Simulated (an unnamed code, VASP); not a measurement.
# Sn3Se2S4 (SnS1.22Se0.78, CdI2-type hexagonal): VASP beside the unnamed code, part 3 of 3

Aim: how closely do two programs agree when they are given the same cell, functional and k mesh? The cell is invented: As first built, before any earlier steps moved the atoms or strained the cell (in the runner's words): 1x1x3 conventional cells of the SnS2 type (9 atoms: 4 S, 2 Se, 3 Sn); S/Se share their sites, the best of 600 random draws by like-pair counts in two shells; start lattice by linear mixing of the end members' cells; atoms moved at random by 0.02 A. It may not be a known or stable phase. Of the first pair: The cell is taken from a series of runs on this material, whose earlier steps may have relaxed, scaled, displaced or heated it; both programs get it as it stands.

VASP 6.6.1 and the unnamed code.

So far. Step 4 (Side by side): Found at a tolerance of 0.01 Å, the end structures differ in symmetry: P3m1 in the unnamed code, Cm in VASP; the atoms lie within 0.05 Å of each other, which can come from where the walks stopped or from unlike electronic states.

## Step 6: VASP: single point, LDA, start cell, pair 2

Level of this step: LDA; plane waves and PAW (S, Se, Sn_d); invented cell (VASP).

The same cell, functional (in two slightly different forms), mesh and smearing now go to VASP, with its own data sets.

The input, INCAR:

```
SYSTEM = Sn9Se7S11
PREC = Accurate
ENCUT = 400
EDIFF = 1E-06
NELM = 120
ISMEAR = -1
SIGMA = 0.01
LREAL = .FALSE.
ALGO = Normal
GGA = CA
NBANDS = 136
LORBIT = 11
LWAVE = .FALSE.
LCHARG = .FALSE.
ISIF = 2
LASPH = .TRUE.
GGA_COMPAT = .FALSE.
EFERMI = MIDGAP
KPAR = 4
```

The input, POSCAR:

```
Sn9Se7S11
1.0
   11.1182400000      0.0000000000      0.0000000000
   -5.5591200000      9.6286800000      0.0000000000
    0.0000000000      0.0000000000      5.9725200000
S Se Sn
11 7 9
Direct
    0.1114892682      0.2223669288      0.2489234025
    0.2225175776      0.1075536834      0.7464185972
    0.1080541010      0.5542192699      0.2483373852
    0.2240107891      0.4465825014      0.7473729682
    0.1134483980      0.8932792449      0.2527576299
    0.5536192186      0.1127465032      0.7504704882
    0.4450610691      0.5564002542      0.2529752935
    0.7794973161      0.2244128998      0.2513846751
    0.8912441254      0.1124037770      0.7473059948
    0.8883290659      0.4484623022      0.7473059948
    0.8881714997      0.7800342311      0.7538861318
    0.2233798376      0.7805535130      0.7483943126
    0.4424917592      0.2195004923      0.2569936978
    0.5566725457      0.4460632195      0.7448614655
    0.4436409021      0.8853030737      0.2479857748
    0.5584565215      0.7809066248      0.7556274403
    0.7765916099      0.5530249214      0.2515353653
    0.7779718442      0.8905685930      0.2519037190
    0.0040590338      0.0015163034      0.9998459612
    0.0008001229      0.3329116764      0.9987743867
    0.9989705329      0.6663634060      0.9982218561
    0.3321088358      0.9970940980      0.9987074133
    0.3338010505      0.3318834980      0.9968321580
    0.3362107943      0.6657298820      0.0060778365
    0.6672532516      0.0011839629      0.0031644934
    0.6648938368      0.3318419555      0.0005023005
    0.6675280436      0.6683678344      0.9986236965
```

The input, KPOINTS:

```
Automatic mesh
0
Gamma
2 2 3
0 0 0
```

PAW data sets: S, Se and Sn_d (LDA family, release 64).

Command:

```bash
mpirun -np 4 vasp_std
```

Numbers of over 12 decimals in the logs are rounded to 6 here.

The program printed:

```text
[banner, memory and clock lines left out]
running    4 mpi-ranks, on    1 nodes
[...]
|                                                                             |
|               ----> ADVICE to this user running VASP <----                  |
|                                                                             |
|     You have a (more or less) 'large supercell' and for larger cells it     |
|     might be more efficient to use real-space projection operators.         |
|     Therefore, try LREAL= Auto in the INCAR file.                           |
|     Mind: For very accurate calculation, you might also keep the            |
|     reciprocal projection scheme (i.e. LREAL=.FALSE.).                      |
|                                                                             |

 LDA part: xc-table for (Slater(with rela. corr.)+CA(PZ))
 , standard interpolation
 POSCAR, INCAR and KPOINTS ok, starting setup
[...]
entering main loop
       N       E                     dE             d eps       ncg     rms          rms(c)
DAV:   1     0.293383611314E+04    0.29338E+04   -0.82988E+04  2176   0.177E+03
DAV:   2     0.494589571706E+03   -0.24392E+04   -0.23901E+04  2208   0.529E+02
DAV:   3    -0.756147831427E+02   -0.57020E+03   -0.54736E+03  2504   0.221E+02
DAV:   4    -0.131769241424E+03   -0.56154E+02   -0.54689E+02  2552   0.710E+01
[...]
DAV:  13    -0.130156317363E+03    0.34176E-05   -0.53176E-05  2760   0.273E-02    0.152E-02
DAV:  14    -0.130156316838E+03    0.52479E-06   -0.11084E-05  2168   0.113E-02    0.980E-03
DAV:  15    -0.130156317144E+03   -0.30599E-06   -0.21602E-06  1560   0.693E-03
   1 F= -.13015632E+03 E0= -.13015632E+03  d E =-.169612E-20
```

Hardware: 4 MPI ranks of Intel Xeon Platinum 8488C (Sapphire Rapids), shared host.

OUTCAR, selected parts (step 6):

```text
  Total       -0.9570170     -0.1893256      1.1274962     -0.1051739      1.2627536      0.1210478
  in kB       -2.3981139     -0.4744161      2.8253045     -0.2635471      3.1642355      0.3033242
  external PRESSURE =      -0.0157419 kB  Pullay stress =       0.0000000 kB

 POSITION                                       TOTAL-FORCE (eV/Angst)
 -----------------------------------------------------------------------------------
      0.00340      2.14110      1.48670         0.033986      0.116661     -0.519543
      1.87610      1.03560      4.45800        -0.164290      0.175491      0.453715
     -1.87960      5.33640      1.48320         0.148013     -0.034229     -0.389325
      0.00800      4.30000      4.46370        -0.015411     -0.115517      0.626797
     -3.70450      8.60110      1.50960        -0.067000     -0.217137     -0.467706
      5.52850      1.08560      4.48220         0.262477     -0.011828      0.328654
      1.85520      5.35740      1.51090        -0.017353     -0.223285     -0.399462
      7.41910      2.16080      1.50140         0.016336     -0.071638     -0.571448
      9.28420      1.08230      4.46330        -0.062852      0.118352      0.546618
      7.38360      4.31810      4.46330         0.187614     -0.279883      0.490836
      5.53860      7.51070      4.50260         0.196693      0.019712      0.158296
     -1.85560      7.51570      4.46980         0.009588     -0.425432     -0.959601
      3.69950      2.11350      1.53490        -0.033288     -0.001231      0.663353
      3.70950      4.29500      4.44870        -0.099673     -0.080179     -0.898232
[...]
-----------------------------------------------------------------------------------
    total drift:                                0.000359     -0.001156     -0.000622

  FREE ENERGIE OF THE ION-ELECTRON SYSTEM (eV)
  ---------------------------------------------------
  free  energy   TOTEN  =      -130.1563171444 eV

  energy  without entropy=     -130.1563171444  energy(sigma->0) =     -130.15631714

[... 3 further parts left out ...]
[key lines of the parts left out:]
E-fermi :   4.9385
```

The run ends at a pressure of 0.00 GPa, with forces up to 1.5 eV/Å.

## Step 7: Side by side

What differs besides the data sets and the points named for the pairs above, as far as they apply: the two LDA forms differ slightly; the data sets hold 304 valence electrons in the unnamed code (on its default PAW (the set named soft_2) files) and 234 in VASP; the cutoff is 420 eV in the unnamed code and 400 eV in VASP; VASP's log shows a relativistic correction to its local exchange, the unnamed code's none. Total energies have different zeros and are not compared.

Forces on 7 of the 27 atoms, those with the largest forces and the largest differences (eV/Å; atoms numbered as in POSCAR):

```tsv
atom	unnamed code x, y, z	VASP x, y, z
Se12	0.009, -0.420, -0.928	0.010, -0.425, -0.960
Se15	-0.120, 0.359, 1.437	-0.121, 0.364, 1.475
Se16	-0.135, -0.132, -1.479	-0.137, -0.133, -1.518
Se18	0.296, 0.106, 0.980	0.300, 0.108, 1.013
Sn24	-0.353, -1.263, 0.030	-0.356, -1.299, 0.036
Sn25	0.133, 1.290, -0.428	0.133, 1.326, -0.438
Sn26	0.874, -0.415, -0.391	0.901, -0.432, -0.403
```

The forces differ by 13 meV/Å r.m.s., which is 2.7 % of the r.m.s. force of 0.481 eV/Å (both taken over all components).

## Step 8: unnamed code: relaxation, LDA

This run makes the geometry at which the two programs are then compared. The cell compared in this pair holds 624.75 Å³, against 639.38 Å³ for the pair before.

The structure compared here is the end of the unnamed-code relaxation.

This is the run of step 5 again, met here at its other cell.

## Step 9: VASP: single point, LDA, relaxed cell, pair 3

The same cell, functional (in two slightly different forms), mesh and smearing now go to VASP, with its own data sets.

INCAR, as its differences from that of step 6:

```diff
@@ -2,3 +2,3 @@
 PREC = Accurate
-ENCUT = 400
+ENCUT = 500
 EDIFF = 1E-06
```

The input, POSCAR:

```
Sn9Se7S11
1.0
   11.0863020000     -0.0015010000     -0.0240760000
   -5.5444510000      9.6012990000     -0.0041550000
   -0.0129330000     -0.0100440000      5.8698810000
S Se Sn
11 7 9
Direct
    0.1120900000      0.2242200000      0.2467900000
    0.2200400000      0.1121800000      0.7496900000
    0.1124300000      0.5550800000      0.2448200000
    0.2184800000      0.4413000000      0.7495500000
    0.1135100000      0.8906200000      0.2437800000
    0.5577000000      0.1133300000      0.7524000000
    0.4420500000      0.5544100000      0.2452900000
    0.7817600000      0.2240700000      0.2485300000
    0.8903100000      0.1129200000      0.7527500000
    0.8884100000      0.4429700000      0.7539700000
    0.8885800000      0.7784100000      0.7550600000
    0.2193500000      0.7761900000      0.7224900000
    0.4430300000      0.2216600000      0.2709000000
    0.5556500000      0.4435600000      0.7303700000
    0.4435600000      0.8888000000      0.2673500000
    0.5569400000      0.7786000000      0.7279100000
    0.7812900000      0.5562800000      0.2755300000
    0.7816500000      0.8930200000      0.2742300000
    0.0025800000      0.0014400000      0.9991500000
    0.0004400000      0.3336000000      0.9999200000
    0.0005200000      0.6674000000      0.9993700000
    0.3319100000      0.0011500000      0.9936500000
    0.3298300000      0.3335500000      0.9990100000
    0.3311500000      0.6623600000      0.9967500000
    0.6697800000      0.0047100000      0.9993700000
    0.6694700000      0.3316900000      0.0023200000
    0.6677500000      0.6677300000      0.0042800000
```

KPOINTS is that of step 6.

Command:

```bash
mpirun -np 4 vasp_std
```

The program printed:

```text
[banner, memory and clock lines left out]
running    4 mpi-ranks, on    1 nodes
[...]
[... a notice as in an earlier step ...]

 LDA part: xc-table for (Slater(with rela. corr.)+CA(PZ))
 , standard interpolation
 POSCAR, INCAR and KPOINTS ok, starting setup
[...]
entering main loop
       N       E                     dE             d eps       ncg     rms          rms(c)
DAV:   1     0.329595915769E+04    0.32960E+04   -0.93381E+04  2184   0.205E+03
DAV:   2     0.606052449148E+03   -0.26899E+04   -0.26352E+04  2176   0.624E+02
DAV:   3    -0.581476292703E+02   -0.66420E+03   -0.63523E+03  2472   0.243E+02
DAV:   4    -0.131404496195E+03   -0.73257E+02   -0.71286E+02  2568   0.803E+01
[...]
DAV:  13    -0.130879202983E+03    0.45619E-05   -0.71780E-05  2872   0.336E-02    0.134E-02
DAV:  14    -0.130879202631E+03    0.35270E-06   -0.11270E-05  2224   0.114E-02    0.119E-02
DAV:  15    -0.130879202862E+03   -0.23135E-06   -0.23860E-06  1568   0.654E-03
   1 F= -.13087920E+03 E0= -.13087920E+03  d E =-.134018E-18
```

Hardware: 4 MPI ranks of Intel Xeon Platinum 8488C (Sapphire Rapids), shared host.

OUTCAR, selected parts (step 9):

```text
  Total        0.1663415      0.1837791      0.1931134     -0.0007989      0.0247550     -0.0297769
  in kB        0.4265819      0.4713007      0.4952384     -0.0020489      0.0634841     -0.0763628
  external PRESSURE =       0.4643737 kB  Pullay stress =       0.0000000 kB

 POSITION                                       TOTAL-FORCE (eV/Angst)
 -----------------------------------------------------------------------------------
     -0.00370      2.15016      1.44500        -0.002239     -0.004961     -0.001688
      1.80776      1.06921      4.39483        -0.000318     -0.009526     -0.000397
     -1.83435      5.32686      1.43205         0.003387      0.007303      0.000212
     -0.03432      4.22920      4.39268         0.000320     -0.000429      0.004573
     -3.68275      8.54849      1.42453         0.005540      0.001554      0.000989
      5.54475      1.07972      4.40260         0.000873      0.002630      0.003239
      1.82363      5.31993      1.42688        -0.006219      0.011714     -0.001157
      7.42127      2.14769      1.43909         0.001412     -0.003779      0.000321
      9.23443      1.07528      4.39665         0.000485     -0.006529     -0.000515
      7.38341      4.24418      4.40248        -0.001625     -0.003093     -0.004077
      5.52544      7.46483      4.40748         0.002691      0.002961      0.000315
     -1.88111      7.44485      4.23242        -0.008041     -0.001222     -0.029191
      3.67908      2.12484      1.57856        -0.002220     -0.004147      0.023287
      3.69136      4.25058      4.27196         0.001588      0.003427     -0.030397
[...]
-----------------------------------------------------------------------------------
    total drift:                               -0.000501     -0.000526     -0.000234

  FREE ENERGIE OF THE ION-ELECTRON SYSTEM (eV)
  ---------------------------------------------------
  free  energy   TOTEN  =      -130.8792028622 eV

  energy  without entropy=     -130.8792028622  energy(sigma->0) =     -130.87920286

[... 1 part as in an earlier step ...]

[... 2 further parts left out ...]
[key lines of the parts left out:]
E-fermi :   5.2570
```

The run ends at a pressure of 0.05 GPa, with forces up to 0.036 eV/Å.

## Step 10: Comparison

What differs besides the data sets and the points named for the pairs above, as far as they apply: the data sets hold 304 valence electrons in the unnamed code (on its default PAW (the set named soft_2) files) and 234 in VASP; the unnamed code's pressure holds a Pulay correction, VASP's none. Total energies have different zeros and are not compared.

Both answers:

```tsv
quantity	unnamed code	VASP	difference
pressure (GPa)	0.01	0.05	-0.04
gap on the k mesh (eV)	0.831	0.846	-0.015
```

The largest component of a force difference here is 26 meV/Å. A gap on the mesh is an upper bound, since the band edges may lie between its points.

## Step 11: Summary of results

```json
{
 "difference in volume (relaxation of cell and atoms, PBE with D3(BJ))": "0.10 %",
 "r.m.s. force difference (single point, LDA, start cell, pair 2)": "2.7 % of the r.m.s. force",
 "difference in gap on the k mesh (single point, LDA, relaxed cell, pair 3)": "-0.015 eV",
 "r.m.s. force difference (single point, LDA, relaxed cell, pair 3)": "9.6 meV/Å"
}
```

The r.m.s. force difference is 2.7 % of the r.m.s. force (single point, LDA, start cell, pair 2), within the 3 % picked in this series as the mark of a large difference. The data sets hold unlike numbers of valence electrons (98 in the unnamed code and 78 in VASP and 304 in the unnamed code and 234 in VASP), so part of the differences may come from the potentials. 1 further pair of this series is not shown here. How closely two codes agree says nothing of how well the functional describes the real material.

[Lines on the potential files, build, host, timing and source positions are cut from VASP's logs without a mark.]

[Logs are printed without paths, hosts, clocks, repeated set-up lines and the standing remarks that a program may print on its own settings, such as how far it seeks lower states.]

[Hosts, paths, dates, database ids (printed as entryN), source tags and the programs' standing remarks are cut or masked in the printed files.]

[VASP runs that did not converge can be left out without a line of their own.]
